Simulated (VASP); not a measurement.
# LiAuF6 (R-3) in VASP: single point with PBEsol

Aim: the single point of LiAuF6 with PBEsol.

Program: VASP 6.6.1. These are calculated values, not measurements. Logs are shortened: lines on timing, memory, paths and dates and some standing lists are left out, and cuts for length are marked.

## 1. The cell of the first run

It takes space group R-3 (No. 148, trigonal). The conventional cell has a = 5.067 Å, b = 5.067 Å, c = 13.659 Å, α = 90.00°, β = 90.00°, γ = 120.00°. Li (site symmetry -3) has 6 F at 2.04 Å within 2.7 Å. Au (site symmetry -3) has 6 F at 1.91 Å within 2.5 Å. Within 2.5 Å of F (site symmetry 1) lie 1 Au at 1.91 Å and 1 Li at 2.04 Å.

## 2. Single point, PBEsol

File INCAR:

```
  ALGO = Normal
  EDIFF = 1E-6
  ENCUT = 520
  GGA = PS
  ISIF = 2
  ISMEAR = -1
  LASPH = T
  LCHARG = F
  LREAL = F
  LWAVE = F
  NBANDS = 38
  NELM = 60
  PREC = Accurate
  SIGMA = 0.01
```

File KPOINTS:

```
k-points
0
Gamma
  7 7 7
```

File POSCAR:

```
LiAuF6
1.0
    2.5336284720      1.4627910804      4.5531266426
   -2.5336284720      1.4627910804      4.5531266426
    0.0000000000     -2.9255821607      4.5531266426
Li Au F
1 1 6
Direct
    0.5000000000      0.5000000000      0.5000000000
    1.0000000000      0.0000000000      0.0000000000
    0.7628840749      0.3760690446      0.1044628985
    0.1044628985      0.7628840749      0.3760690446
    0.3760690446      0.1044628985      0.7628840749
    0.2371159251      0.6239309554      0.8955371015
    0.8955371015      0.2371159251      0.6239309554
    0.6239309554      0.8955371015      0.2371159251
```

Potentials or basis: VASP PAW PBE potentials, release 64 (Li_sv, Au, F).

On the command line:

```bash
cat potpaw_PBE.64/Li_sv/POTCAR potpaw_PBE.64/Au/POTCAR potpaw_PBE.64/F/POTCAR > POTCAR
mpirun -np 1 vasp_std > vasp.out
```

OUTCAR:

```text
EDIFF = 1E-6
   ENCUT = 520
   GGA = PS
   ISIF = 2
   ISMEAR = -1
   LASPH = T
   LREAL = F
   NELM = 60
   PREC = Accurate

 ion  position               nearest neighbor table
   1  0.500  0.500  0.500-   4 2.04   7 2.04   6 2.04   3 2.04   5 2.04   8 2.04
   2  0.000  0.000  0.000-   3 1.91   6 1.91   4 1.91   7 1.91   5 1.91   8 1.91
   3  0.763  0.376  0.104-   2 1.91   1 2.04
   4  0.104  0.763  0.376-   2 1.91   1 2.04
   5  0.376  0.104  0.763-   2 1.91   1 2.04
   6  0.237  0.624  0.896-   2 1.91   1 2.04
   7  0.896  0.237  0.624-   2 1.91   1 2.04
   8  0.624  0.896  0.237-   2 1.91   1 2.04

  LATTYP: Found a trigonal (rhomboedric) cell.
 ALAT       =     5.4120230231
 COS(alpha) =     0.5616746518

  Lattice vectors:

 A1 = (   2.5336284720,   1.4627910804,   4.5531266426)
 A2 = (  -2.5336284720,   1.4627910804,   4.5531266426)
 A3 = (   0.0000000000,  -2.9255821607,   4.5531266426)

Analysis of symmetry for initial positions (statically):
=====================================================================
 Subroutine PRICEL returns:
 Original cell was already a primitive cell.

 Routine SETGRP: Setting up the symmetry group for a
 trigonal (rhombohedral) supercell.

 Subroutine GETGRP returns: Found  6 space group operations
 (whereof  6 operations were pure point group operations)
 out of a pool of 12 trial point group operations.

The static configuration has the point symmetry S_6 .

Analysis of symmetry for dynamics (positions and initial velocities):
=====================================================================
 Subroutine PRICEL returns:
 Original cell was already a primitive cell.

 Routine SETGRP: Setting up the symmetry group for a
 trigonal (rhombohedral) supercell.

 Subroutine GETGRP returns: Found  6 space group operations
 (whereof  6 operations were pure point group operations)
 out of a pool of 12 trial point group operations.

The dynamic configuration has the point symmetry S_6 .

 Subroutine INISYM returns: Found  6 space group operations
 (whereof  6 operations are pure point group operations),
 and found     1 'primitive' translations

----------------------------------------------------------------------------------------

[... 100 lines left out ...]
   LSORBIT =      F    spin-orbit coupling
   LASPH  =      T    aspherical Exc in radial PAW
   ENCUT  =  520.0 eV  38.22 Ry    6.18 a.u.  10.06 10.06 10.06*2*pi/ulx,y,z
   NELM   =     60;   NELMIN=  2; NELMDL= -5     # of ELM steps
   EDIFF  = 0.1E-05   stopping-criterion for ELM
   LREAL  =      F    real-space projection
   EDIFFG = 0.1E-04   stopping-criterion for IOM
   NSW    =      0    number of steps for IOM
   IBRION =     -1    ionic relax: 0-MD 1-quasi-New 2-CG
   NFREE  =      0    steps in history (QN), initial steepest desc. (CG)
   ISIF   =      2    stress and relaxation
   ISYM   =      2    0-nonsym 1-usesym 2-fastsym
   POTIM  = 0.5000    time-step for ionic-motion
   TEBEG  =    0.0;   TEEND  =   0.0 temperature during run
   PSTRESS=    0.0 pullay stress
   NELECT =      56.0000    total number of electrons
   NUPDOWN=      -1.0000    fix difference up-down
   EMIN   =  10.00;   EMAX   =-10.00  energy-range for DOS
   EFERMI =   0.00;   METHOD = LEGACY
   ISMEAR =    -1;   SIGMA  =   0.01  broadening in eV -4-tet -1-fermi 0-gaus
   EFERMI_NEDOS =   21; number of points for ismear=-14 and -15
   IALGO  =     38    algorithm
   IMIX   =      4    mixing-type and parameters
     AMIX     =   0.40;   BMIX     =  1.00
     AMIX_MAG =   1.60;   BMIX_MAG =  1.00
  volume/ion in A,a.u.               =      12.66        85.41
  Fermi-wavevector in a.u.,A,eV,Ry     =   1.343823  2.539457 24.570224  1.805861
  Thomas-Fermi vector in A             =   2.471866
   LORBIT       =      0    0 simple, 1 ext, 2 COOP (PROOUT), +10 PAW based schemes
   GGA     = PS    functional components
   LHFCALC =     F    Hartree Fock is set to
   AEXX    =    0.0000 exact exchange contribution
   IVDW    =     0    specifies the selected vdW correction
   LEPSILON=     F    determine dielectric tensor
   LRPA    =     F    only Hartree local field effects (RPA)
 non-spin polarized calculation
  energy-cutoff  :      520.00
  volume of cell :      101.25
 maximum number of plane-waves:      2749
   NGX = 21   NGY = 21   NGZ = 21

 number of electron      56.0000003 magnetization

 Free energy of the ion-electron system (eV)
  ---------------------------------------------------
  ext. energy  EPLUGINS =         0.00000000
  ---------------------------------------------------
  free energy    TOTEN  =       -29.39952317 eV

  energy without entropy =      -29.39952317  energy(sigma->0) =      -29.39952317

 E-fermi :  -1.4075     XC(G=0):  -9.3917

 val. band max:       -1.7247800962   @ k =   0.4286   0.4286  -0.0000
 cond. band min:       0.3906245350   @ k =  -0.4286   0.4286   0.1429
 fundamental gap:      2.1154046312
 Fermi energy:        -1.4074585833

 k-point     1 :       0.0000    0.0000    0.0000
  band No.  band energies     occupation
      1     -42.7915      2.00000
      2     -23.3327      2.00000
      3     -22.7461      2.00000
      4     -22.7461      2.00000
      5     -22.4634      2.00000
      6     -22.4196      2.00000
[... 973 lines left out ...]
     37      13.3236      0.00000
     38      13.8020      0.00000

 [... further k-points ...]
[... 5 lines left out ...]
  --------------------------------------------------------------------------------------
  -------------------------------------------------------------------------------------
  Total        0.3338098      0.3338098      0.3245502     -0.0000098      0.0000000     -0.0000000
  in kB        5.2823049      5.2823049      5.1357778     -0.0001556      0.0000000     -0.0000000
  external PRESSURE =       5.2334626 kB  Pullay stress =       0.0000000 kB

 VOLUME and BASIS-vectors are now :
 -----------------------------------------------------------------------------
  energy-cutoff  :      520.00
  volume of cell :      101.25
      direct lattice vectors                 reciprocal lattice vectors
     2.533628472  1.462791080  4.553126643     0.197345430  0.113937437  0.073209765
    -2.533628472  1.462791080  4.553126643    -0.197345430  0.113937437  0.073209765
     0.000000000 -2.925582161  4.553126643     0.000000000 -0.227874874  0.073209765

 POSITION                                       TOTAL-FORCE (eV/Angst)
 -----------------------------------------------------------------------------------
      0.00000      0.00000      6.82969         0.000000      0.000000      0.000000
      0.00000      0.00000      0.00000         0.000000      0.000000      0.000000
      0.98005      1.36044      5.66143        -0.133458     -0.010822      0.096749
     -1.66819      0.16853      5.66143         0.076101     -0.110167      0.096749
      0.68815     -1.52896      5.66143         0.057357      0.120989      0.096749
     -0.98005     -1.36044      7.99795         0.133458      0.010822     -0.096749
      1.66819     -0.16853      7.99795        -0.076101      0.110167     -0.096749
     -0.68815      1.52896      7.99795        -0.057357     -0.120989     -0.096749
 -----------------------------------------------------------------------------------
    total drift:                               -0.000000      0.000000      0.000000

  FREE ENERGIE OF THE ION-ELECTRON SYSTEM (eV)
  ---------------------------------------------------
  free  energy   TOTEN  =       -29.3995231726 eV

  energy  without entropy=      -29.3995231726  energy(sigma->0) =      -29.39952317
```

OSZICAR:

```text
N       E                     dE             d eps       ncg     rms          rms(c)
DAV:   1     0.418726559889E+03    0.41873E+03   -0.31697E+04  4616   0.147E+03
DAV:   2    -0.134239071033E+02   -0.43215E+03   -0.41955E+03  5202   0.365E+02
DAV:   3    -0.393941434529E+02   -0.25970E+02   -0.25811E+02  5530   0.887E+01
DAV:   4    -0.413354994768E+02   -0.19414E+01   -0.19351E+01  8676   0.125E+01
DAV:   5    -0.413522198761E+02   -0.16720E-01   -0.16720E-01  5252   0.127E+00    0.382E+01
DAV:   6    -0.303746820335E+02    0.10978E+02   -0.33763E+01  5154   0.466E+01    0.274E+01
DAV:   7    -0.295763533017E+02    0.79833E+00   -0.43308E+00  5086   0.165E+01    0.137E+01
DAV:   8    -0.294165944238E+02    0.15976E+00   -0.84190E-01  5720   0.751E+00    0.489E+00
DAV:   9    -0.294103703033E+02    0.62241E-02   -0.62481E-02  5616   0.161E+00    0.196E+00
DAV:  10    -0.294001483993E+02    0.10222E-01   -0.57446E-02  5300   0.177E+00    0.210E-01
DAV:  11    -0.293995674588E+02    0.58094E-03   -0.55269E-03  5358   0.474E-01    0.700E-02
DAV:  12    -0.293995224631E+02    0.44996E-04   -0.18151E-04  5628   0.901E-02    0.435E-02
DAV:  13    -0.293995231010E+02   -0.63786E-06   -0.16318E-05  5780   0.254E-02    0.641E-03
DAV:  14    -0.293995231726E+02   -0.71650E-07   -0.99679E-07  4024   0.751E-03
   1 F= -.29399523E+02 E0= -.29399523E+02  d E =-.413623E-15
```

It took 4.1 min on 1 thread of Intel Xeon Platinum 8259CL at 2.50GHz (Skylake/Cascade Lake), shared host; peak memory 0.36 GiB.

What came out:

* Free energy: -29.3995 eV
* Largest force: 0.165 eV/Å
* Band gap on the k mesh: 2.12 eV

Forces in eV/Å, atoms in the order of the input:
```
Li   0.000  0.000  0.000
Au   0.000  0.000  0.000
F   -0.133 -0.011  0.097
F    0.076 -0.110  0.097
F    0.057  0.121  0.097
F    0.133  0.011 -0.097
F   -0.076  0.110 -0.097
F   -0.057 -0.121 -0.097
```

Caveat: the cutoff is under 1.25 times the usual one of these potentials, so pressure, stress and relaxed cells hold a basis-set (Pulay) error; the PAW data sets were made with another functional, which shifts forces and pressure a little; spin-orbit coupling is left out, which moves the levels of the heavy elements; an odd mesh through Γ misses points on the zone boundary, where band edges can lie.
